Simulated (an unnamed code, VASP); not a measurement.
# Cross-check of RbBr between VASP and the unnamed code

Aim: how closely do two programs agree when they are given the same cell, functional and k mesh? The cell is taken from a series of VASP runs on this material, whose earlier steps may have relaxed, scaled or displaced it; both programs get it as it stands. Other levels of theory on this material are compared in a session of their own.

Program: the unnamed code. Level of theory: plane waves, with VASP 6.6.1 beside it; band structure at LDA, band structure at LDA, spin-orbit coupling and dielectric response at LDA. Results are calculated unless marked as measured.

## (1) The structure

The structure is cubic, space group Fm-3m (No. 225). The conventional cell has a = 6.877 Å, b = 6.877 Å, c = 6.877 Å, α = 90.00°, β = 90.00°, γ = 90.00°. Nearest to Rb lie 6 Br at 3.44 Å. Nearest to Br lie 6 Rb at 3.44 Å. Farther neighbours and most contacts between anions are not listed.

As a file:

```cif
data_structure
_symmetry_space_group_name_H-M 'P 1'
_symmetry_Int_Tables_number 1
_cell_length_a 4.8626
_cell_length_b 4.8626
_cell_length_c 4.8626
_cell_angle_alpha 60.000
_cell_angle_beta 60.000
_cell_angle_gamma 60.000
_cell_volume 81.30
loop_
_atom_site_label
_atom_site_type_symbol
_atom_site_fract_x
_atom_site_fract_y
_atom_site_fract_z
_atom_site_occupancy
Rb1 Rb 0.00000 0.00000 0.00000 1
Br2 Br 0.50000 0.50000 0.50000 1
```

## (2) VASP: band structure, LDA

The same path points are solved in both programs, so levels can be compared one by one.

Lines of VASP's logs that name or quote its potential files are left out.

INCAR reads:

```
SYSTEM = RbBr
PREC = Accurate
ENCUT = 350
EDIFF = 1E-06
NELM = 100
ISMEAR = 0
SIGMA = 0.03
LREAL = .FALSE.
ALGO = Normal
GGA = CA
NBANDS = 20
LORBIT = 11
LWAVE = .FALSE.
LCHARG = .FALSE.
KPAR = 4
LASPH = .TRUE.
```

POSCAR reads:

```
RbBr
1.0
    0.0000000000      3.4384000000      3.4384000000
    3.4384000000      0.0000000000      3.4384000000
    3.4384000000      3.4384000000      0.0000000000
Rb Br
1 1
Direct
    0.0000000000      0.0000000000      0.0000000000
    0.5000000000      0.5000000000      0.5000000000
```

KPOINTS reads:

```
Automatic mesh
0
Gamma
6 6 6
0 0 0
```

KPOINTS_OPT reads:

```
Line mode
10
Line-mode
Reciprocal
  0.00000000   0.00000000   0.00000000 GAMMA
  0.50000000   0.00000000   0.50000000 X

  0.50000000   0.00000000   0.50000000 X
  0.50000000   0.25000000   0.75000000 W

  0.50000000   0.25000000   0.75000000 W
  0.37500000   0.37500000   0.75000000 K

  0.37500000   0.37500000   0.75000000 K
  0.00000000   0.00000000   0.00000000 GAMMA

  0.00000000   0.00000000   0.00000000 GAMMA
  0.50000000   0.50000000   0.50000000 L

  0.50000000   0.50000000   0.50000000 L
  0.62500000   0.25000000   0.62500000 U

  0.62500000   0.25000000   0.62500000 U
  0.50000000   0.25000000   0.75000000 W

  0.50000000   0.25000000   0.75000000 W
  0.50000000   0.50000000   0.50000000 L

  0.50000000   0.50000000   0.50000000 L
  0.37500000   0.37500000   0.75000000 K

  0.62500000   0.25000000   0.62500000 U
  0.50000000   0.00000000   0.50000000 X
```

Potentials, in the order of the species: Rb_sv and Br (LDA family, release 64).

Run with:

```sh
> mpirun -np 4 vasp_std
```

Numbers of over 12 decimals in the logs are rounded to 6 here.

Log:

```text
[banner, memory and clock lines left out]
running    4 mpi-ranks, on    1 nodes
 distrk:  each k-point on    1 cores,    4 groups
 distr:  one band on    1 cores,    1 groups

 POSCAR found type information on POSCAR RbBr
 POSCAR found :  2 types and       2 ions
 LDA part: xc-table for (Slater(with rela. corr.)+CA(PZ))
 , standard interpolation
 POSCAR, INCAR and KPOINTS ok, starting setup
 FFT: planning ... GRIDC
 FFT: planning ... GRID_SOFT
 FFT: planning ... GRID
 WAVECAR not read
 entering main loop
       N       E                     dE             d eps       ncg     rms          rms(c)
DAV:   1     0.597854837001E+02    0.59785E+02   -0.50678E+03   640   0.502E+02
DAV:   2    -0.288516909854E+01   -0.62671E+02   -0.58757E+02   808   0.120E+02
DAV:   3    -0.679264581657E+01   -0.39075E+01   -0.38856E+01   836   0.278E+01
DAV:   4    -0.692573099565E+01   -0.13309E+00   -0.13304E+00   896   0.453E+00
DAV:   5    -0.692650326750E+01   -0.77227E-03   -0.77226E-03   816   0.367E-01    0.280E+00
DAV:   6    -0.671689109364E+01    0.20961E+00   -0.13314E-01   716   0.167E+00    0.184E+00
DAV:   7    -0.668766965107E+01    0.29221E-01   -0.54062E-02   808   0.111E+00    0.923E-01
DAV:   8    -0.668838854624E+01   -0.71890E-03   -0.72308E-03   744   0.344E-01    0.130E-01
DAV:   9    -0.668821002605E+01    0.17852E-03   -0.37574E-04   816   0.840E-02    0.471E-02
DAV:  10    -0.668828045563E+01   -0.70430E-04   -0.86493E-05   724   0.403E-02    0.842E-03
DAV:  11    -0.668828142107E+01   -0.96544E-06   -0.68962E-06   828   0.106E-02
   1 F= -.66882814E+01 E0= -.66882814E+01  d E =-.218173E-31
 Start KPOINTS_OPT (optional k-point list driver)
k-point batch [1-16\100]
       N       E                     dE             ncg
DAV:   1    -0.145968140822E+04   -0.55918E+04      640
DAV:   2    -0.245487650713E+04   -0.99520E+03      804
DAV:   3    -0.251467439356E+04   -0.59798E+02      812
DAV:   4    -0.251621666596E+04   -0.15423E+01      864
DAV:   5    -0.251625382010E+04   -0.37154E-01      884
DAV:   6    -0.251625403630E+04   -0.21620E-03      892
DAV:   7    -0.251625403819E+04   -0.18890E-05      784
DAV:   8    -0.251625403823E+04   -0.32401E-07      536
[...]
k-point batch [97-100\100]
       N       E                     dE             ncg
DAV:   1     0.436619066031E+04   -0.19609E+04      160
DAV:   2     0.411632637653E+04   -0.24986E+03      212
DAV:   3     0.410097346873E+04   -0.15353E+02      208
DAV:   4     0.410055330537E+04   -0.42016E+00      212
DAV:   5     0.410054403100E+04   -0.92744E-02      212
DAV:   6     0.410054396985E+04   -0.61147E-04      216
DAV:   7     0.410054396939E+04   -0.46588E-06      176
```

From OUTCAR (step 2):

```text
ion  position               nearest neighbor table
   1  0.000  0.000  0.000-   2 3.44   2 3.44   2 3.44   2 3.44   2 3.44   2 3.44
   2  0.500  0.500  0.500-   1 3.44   1 3.44   1 3.44   1 3.44   1 3.44   1 3.44

  LATTYP: Found a face centered cubic cell.
 ALAT       =     6.8768000000

 Subroutine GETGRP returns: Found 48 space group operations
 (whereof 48 operations were pure point group operations)

The static configuration has the point symmetry O_h .

 Found     16 irreducible k-points:

   k-points           NKPTS =     16   k-points in BZ     NKDIM =     16   number of bands    NBANDS=     20

   dimension x,y,z NGX =    30 NGY =   30 NGZ =   30
   dimension x,y,z NGXF=    60 NGYF=   60 NGZF=   60

   ENCUT  =  350.0 eV  25.72 Ry    5.07 a.u.   7.42  7.42  7.42*2*pi/ulx,y,z

   NELECT =      16.0000    total number of electrons

 k-points in reciprocal lattice and weights: Automatic mesh
   0.00000000  0.00000000  0.00000000       0.005
   0.16666667  0.00000000  0.00000000       0.037
   0.33333333  0.00000000  0.00000000       0.037
   0.50000000  0.00000000  0.00000000       0.019
   0.16666667  0.16666667  0.00000000       0.028
   0.33333333  0.16666667  0.00000000       0.111
   0.50000000  0.16666667  0.00000000       0.111
  -0.33333333  0.16666667  0.00000000       0.111
  -0.16666667  0.16666667  0.00000000       0.056
[...]
-0.33333333  0.33333333  0.16666667       0.111
  -0.33333333  0.50000000  0.16666667       0.056

 average (electrostatic) potential at core
       1 -37.5457       2 -70.9408

 E-fermi :  -1.7532

 k-point     1 :       0.0000    0.0000    0.0000
  band No.  band energies     occupation
    ...
      4     -10.4255      2.00000
      5     -10.4255      2.00000
      6      -1.9942      2.00000
      7      -1.9942      2.00000
      8      -1.9942      2.00000
      9       1.9423      0.00000
     10       5.0320      0.00000
     11       5.0320      0.00000
     12       5.0320      0.00000
     13       5.9698      0.00000
    ...

 k-point     2 :       0.1667    0.0000    0.0000
  band No.  band energies     occupation
    ...
      4     -10.4277      2.00000
      5     -10.4157      2.00000
      6      -2.3217      2.00000
      7      -2.0921      2.00000
      8      -2.0921      2.00000
      9       2.6002      0.00000
     10       4.8721      0.00000
     11       5.3607      0.00000
     12       5.3607      0.00000
     13       6.3737      0.00000
    ...

 k-point     3 :       0.3333    0.0000    0.0000
  band No.  band energies     occupation
    ...
      4     -10.4319      2.00000
      5     -10.3964      2.00000
      6      -2.8261      2.00000
      7      -2.2746      2.00000
      8      -2.2746      2.00000
      9       3.8640      0.00000
     10       4.9913      0.00000
     11       6.2744      0.00000
     12       6.2744      0.00000
     13       7.3716      0.00000
    ...

  Total       -0.6707802     -0.6707802     -0.6707802      0.0000000     -0.0000000      0.0000000
  in kB      -13.2187877    -13.2187877    -13.2187877      0.0000000     -0.0000000      0.0000000
  external PRESSURE =     -13.2187877 kB  Pullay stress =       0.0000000 kB

  energy-cutoff  :      350.00
  volume of cell :       81.30
      direct lattice vectors                 reciprocal lattice vectors
     0.000000000  3.438400000  3.438400000    -0.145416473  0.145416473  0.145416473
     3.438400000  0.000000000  3.438400000     0.145416473 -0.145416473  0.145416473
     3.438400000  3.438400000  0.000000000     0.145416473  0.145416473 -0.145416473

 POSITION                                       TOTAL-FORCE (eV/Angst)
 -----------------------------------------------------------------------------------
      0.00000      0.00000      0.00000         0.000000     -0.000000     -0.000000
      3.43840      3.43840      3.43840        -0.000000      0.000000      0.000000
 -----------------------------------------------------------------------------------
    total drift:                               -0.000000      0.000000      0.000000

  FREE ENERGIE OF THE ION-ELECTRON SYSTEM (eV)
  ---------------------------------------------------
  free  energy   TOTEN  =        -6.6882814211 eV

  energy  without entropy=       -6.6882814211  energy(sigma->0) =       -6.68828142

 total charge
# of ion       s       p       d       tot
------------------------------------------
    1        1.939   5.338   0.024   7.301
    2        1.601   3.270   0.001   4.873
--------------------------------------------------
tot          3.540   8.608   0.025  12.174

[... 3 further parts left out ...]
```

The run ends at a pressure of -1.32 GPa.

## (3) the unnamed code: band structure, LDA

The unnamed code runs on its default PAW (the set named soft_2) files.

The same cell, functional (in two slightly different forms), mesh and smearing now go to the unnamed code, which takes its cutoff from its data sets.

input.yaml reads:

```yaml
crystal:
  lattice:
    - [0.0, 3.4384, 3.4384]
    - [3.4384, 0.0, 3.4384]
    - [3.4384, 3.4384, 0.0]
  atoms:
    - { symbol: Rb, position: [0.0, 0.0, 0.0] }
    - { symbol: Br, position: [0.5, 0.5, 0.5] }
hamiltonian:
  xc: lda
  pseudopotentials: { kind: paw }
kpoints:
  mp_grid: { grid: [6, 6, 6] }
  band_path:
    path:
      - [0.0, 0.0, 0.0]
      - [0.16667, 0.0, 0.16667]
      - [0.33333, 0.0, 0.33333]
      - [0.5, 0.0, 0.5]
      - [0.5, 0.08333, 0.58333]
      - [0.5, 0.19444, 0.69444]
      - [0.5, 0.25, 0.75]
      - [0.45833, 0.29167, 0.75]
      - [0.40278, 0.34722, 0.75]
      - [0.375, 0.375, 0.75]
      - [0.20833, 0.20833, 0.41667]
      - [0.08333, 0.08333, 0.16667]
      - [0.0, 0.0, 0.0]
      - [0.22222, 0.22222, 0.22222]
      - [0.38889, 0.38889, 0.38889]
      - [0.51389, 0.47222, 0.51389]
      - [0.55556, 0.38889, 0.55556]
      - [0.61111, 0.27778, 0.61111]
      - [0.61111, 0.25, 0.63889]
      - [0.56944, 0.25, 0.68056]
      - [0.51389, 0.25, 0.73611]
      - [0.5, 0.27778, 0.72222]
      - [0.5, 0.38889, 0.61111]
      - [0.5, 0.47222, 0.52778]
      - [0.48611, 0.48611, 0.52778]
      - [0.43056, 0.43056, 0.63889]
      - [0.38889, 0.38889, 0.72222]
      - [0.59722, 0.19444, 0.59722]
      - [0.55556, 0.11111, 0.55556]
      - [0.5, 0.0, 0.5]
    npoints: 1
scf:
  occupations: { method: gaussian, width: 0.03 }
  n_extra_bands: 7
output:
  forces: true
  stress: true
  eigenvalues: true
```

Run with:

```sh
> dft run input.yaml --threads 2 --pin off --max-ram 4608MiB --backend cpu --events-out ev --progress --plain --runs-dir out
```

Log:

```text
scf.n_extra_bands = 7 over 8 filled bands (N_el = 16.0): the run solves 15 bands
Engine: dft, aarch64-unknown-linux-gnu
Pseudopotentials: kind: paw
Pseudopotential: Rb, paw, valence charge 9, recommended cutoff 420 eV (normal), Rb.paw
Pseudopotential: Br, paw, valence charge 7, recommended cutoff 420 eV (normal), Br.paw
Functional definition: SPW92
  exchange = slater_x
  correlation = pw_c
Crystal: 2 atoms, lattice volume = 81.302 Å³
Basis set: ecut = 420 eV, 1639 PW (Γ)
Bands: 15, of which v1, the nominal top of the filled ones, is band 8 counted from 1 (7 counted from 0)
Symmetry: 48 space group operations
Space group: Fm-3m (ITA 225), of the structure as read, at distance tolerance 4.3e-5 Å
k-points: 16 of 216
Non-local potential: Rb, projectors of the file, l = 0: 3, l = 1: 2, l = 2: 2
Non-local potential: Br, projectors of the file, l = 0: 2, l = 1: 2, l = 2: 2
PAW form: soft (Blöchl's): semilocal exchange-correlation on the pseudo side does not see the compensation charge
PAW frozen core: Rb, regenerated for the run's functional, and the local potential with it (the file was generated under x = pbe(κ = 0.804, μ = 0.219515), c = pbe(β = 0.066725))
PAW frozen core: Br, regenerated for the run's functional, and the local potential with it (the file was generated under x = pbe(κ = 0.804, μ = 0.219515), c = pbe(β = 0.066725))
PAW one-centre angular grid: Rb, 110 points (default); XC on 64 Gauss nodes
PAW one-centre angular grid: Br, 110 points (default); XC on 64 Gauss nodes
Initial density: superposition of atomic densities (neutral atoms: chi_scale 0, normalization atom), corrected by the library's trained network
Initial wavefunctions: pseudopotential atomic-orbital guess
Functional: x = slater, c = lda
SCF iter   1: F=—  HF=-5868.095489 eV  |F-HF|=—  |Δ(HF+E_count)|=         —  Δρ=3.97e-3  dr2=9.16e-3  ethr=1.77e-3  ⟨swp⟩=8.2  Hψ=1600  notcnv=0
preconditioner: auto → none  [insulator: Δε(μ)=3.878 eV  Ē_g=14.120 eV  σ=0.030 eV  W_gap=1.00  n_scr=14 (ndim 8)  ℏωp=15.4 eV  f_vac=0.082  D(μ)=0.00/eV (n_scr^D=0)  ε∞_Penn≈2.2]
SCF iter   2: F=—  HF=-5868.093969 eV  |F-HF|=—  |Δ(HF+E_count)|=   1.52e-3  Δρ=1.95e-3  dr2=1.56e-3  ethr=5.72e-5  ⟨swp⟩=2.3  Hψ=478  notcnv=0  defer=24
SCF iter   3: F=—  HF=-5868.093725 eV  |F-HF|=—  |Δ(HF+E_count)|=   2.44e-4  Δρ=3.96e-4  dr2=2.04e-4  ethr=9.73e-6  ⟨swp⟩=2.4  Hψ=323  notcnv=0  defer=24
SCF iter   4: F=—  HF=-5868.093668 eV  |F-HF|=—  |Δ(HF+E_count)|=   5.71e-5  Δρ=3.26e-5  dr2=4.07e-7  ethr=1.28e-6  ⟨swp⟩=2.0  Hψ=267  notcnv=0  defer=24
SCF iter   5: F=—  HF=-5868.093667 eV  |F-HF|=—  |Δ(HF+E_count)|=   4.85e-7  Δρ=1.00e-5  dr2=2.32e-8  ethr=2.54e-9  ⟨swp⟩=2.0  Hψ=344  notcnv=0  defer=24
SCF iter   6: F=-5868.093667 eV  HF=-5868.093667 eV  |F-HF|=8.20e-10  |Δ(HF+E_count)|=   2.22e-9  Δρ=1.19e-6  dr2=1.06e-9  ethr=1.45e-10  ⟨swp⟩=7.7  Hψ=1180  notcnv=0
SCF 1 converged in 6 iterations: F = -5868.093667 eV  dr2 = 1.06e-9
  greatest PAW one-centre occupation: 0.973 electrons in one spin orbital (limit 2), on the Rb atom at site 0 (counted from 0), in its partial waves of l = 0
NSCF: frozen V_eff on 30 k-points
SCF converged after 6 iterations
Free energy (F): -5868.093667 eV
Harris-Foulkes:  -5868.093667 eV  (|F-HF|=8.20e-10)
Internal energy: -5868.093667 eV  (E = F + TS)
E sigma→0 (E₀):  -5868.093667 eV
Fermi energy:    2.824019 eV
--- Per-component energies (eV) ---
  E_band       = -112.771066
  E_kinetic    = 327.274011
  E_local      = -808.863111  (includes V_loc(G=0)·N_el)
  E_nonlocal   = 249.023731
  E_hartree    = 206.856662
  E_xc         = -390.844550
  E_vxc        = -241.949023  (∫ρ·V_xc dr)
  E_paw        = -4684.232787  (= ΣΔE_a)
  E_vpaw       = -51.969769  (= ΣTr[D̂ρ^β])
  E_aug_tail   = -0.000001  (compensation charges beyond the density's cutoff)
  E_ewald      = -767.785392
  E_core_change = 0.477770  (= ΣΔE_core)
  E_smearing   = -0.000000  (= −TS)
  E_closure    = 0.000000  (closes the sum)
  Σ components = -5868.093667   (vs F -5868.093667, Δ=0.00e0)
--- Forces (eV/Å), atoms counted from 1 ---
  atom   1  Rb    -0.00000000     0.00000000    -0.00000000
  atom   2  Br     0.00000000    -0.00000000    -0.00000000
  max |Σ_I F_I| component: 1.09e-29 eV/Å
--- Stress (GPa, compression-positive) ---
       -1.342811      -0.000000      -0.000000
        0.000000      -1.342811       0.000000
       -0.000000       0.000000      -1.342811
  P = ⅓ Tr σ = -1.3428 GPa (-13.428 kbar)
--- Band table (eV; the first three rows and the last of 16) ---
  k-point 0: bands = [... 4 lower, -7.5799, 0.8609, 0.8609, 0.8609, 4.7869, 7.9000, 7.9000, 7.9000, ... 3 higher]
  k-point 1: bands = [... 4 lower, -7.5707, 0.5340, 0.7639, 0.7639, 5.4459, 7.7363, 8.2275, 8.2275, ... 3 higher]
  k-point 2: bands = [... 4 lower, -7.5524, 0.0311, 0.5831, 0.5831, 6.7138, 7.8505, 9.1387, 9.1387, ... 3 higher]
  k-point 15: bands = [... 4 lower, -7.5878, 0.4233, 0.4328, 0.5847, 6.8777, 8.3693, 8.5127, 9.5282, ... 3 higher]
```

It took 1.3 s on 2 threads of Arm Neoverse V1, shared host; peak memory 0.29 GiB; 2.4 s of CPU time.

## (4) Comparison

Known differences besides the potentials themselves: the two LDA forms differ slightly; the cutoff is 420 eV in the unnamed code and 350 eV in VASP; VASP's log shows a relativistic correction to its local exchange, the unnamed code's none. Total energies have different zeros and are not compared.

Compared:

| quantity | unnamed code | VASP | difference |
| --- | --- | --- | --- |
| pressure (GPa) | -1.34 | -1.32 | -0.02 |
| gap over the path points (eV) | 3.926 | 3.936 | -0.010 |

Levels at points of the path, from each program's valence-band top (eV; 4 filled, then empty):

| k (reciprocal lattice) | unnamed code | VASP |
| --- | --- | --- |
| 0.000 0.000 0.000 | -8.44 0.00 0.00 0.00 3.93 7.04 7.04 | -8.43 0.00 0.00 0.00 3.94 7.03 7.03 |
| 0.167 0.000 0.167 | -8.42 -0.44 -0.06 -0.06 4.69 6.40 7.72 | -8.41 -0.44 -0.06 -0.06 4.70 6.39 7.71 |
| 0.333 0.000 0.333 | -8.50 -0.65 -0.14 -0.14 5.61 5.95 8.72 | -8.49 -0.65 -0.14 -0.14 5.60 5.96 8.70 |
| 0.500 0.000 0.500 | -8.52 -0.50 -0.17 -0.17 5.32 6.75 8.77 | -8.51 -0.50 -0.17 -0.17 5.31 6.76 8.77 |
| 0.500 0.083 0.583 | -8.49 -0.48 -0.26 -0.20 5.50 6.98 8.43 | -8.48 -0.48 -0.26 -0.20 5.49 6.99 8.43 |
| 0.500 0.194 0.694 | -8.44 -0.47 -0.42 -0.31 6.25 7.36 7.69 | -8.43 -0.47 -0.42 -0.31 6.24 7.36 7.69 |
| 0.500 0.250 0.750 | -8.43 -0.51 -0.36 -0.36 6.78 6.78 7.92 | -8.42 -0.51 -0.37 -0.37 6.77 6.77 7.92 |
| 0.458 0.292 0.750 | -8.43 -0.51 -0.40 -0.32 6.39 7.21 7.84 | -8.42 -0.52 -0.40 -0.32 6.39 7.21 7.84 |
| 0.403 0.347 0.750 | -8.46 -0.52 -0.43 -0.28 6.09 7.72 7.76 | -8.45 -0.52 -0.43 -0.28 6.08 7.72 7.77 |
| 0.375 0.375 0.750 | -8.48 -0.52 -0.43 -0.27 6.04 7.75 7.81 | -8.47 -0.52 -0.43 -0.27 6.04 7.76 7.81 |

Among the levels compared at these points, filled levels agree within 10 meV and empty ones within 17 meV. The unnamed code's pressure holds a Pulay correction of 0.01 GPa; VASP's holds none.

(Part 1 of 2 ends here.)

[Lines on the potential files, build, host, timing and source positions are cut from VASP's logs without a mark.]

[Logs are printed without paths, hosts, clocks, repeated set-up lines and the standing remarks that a program may print on its own settings, such as how far it seeks lower states.]

[Hosts, paths, dates, database ids (printed as entryN), source tags and the programs' standing remarks are cut or masked in the printed files.]
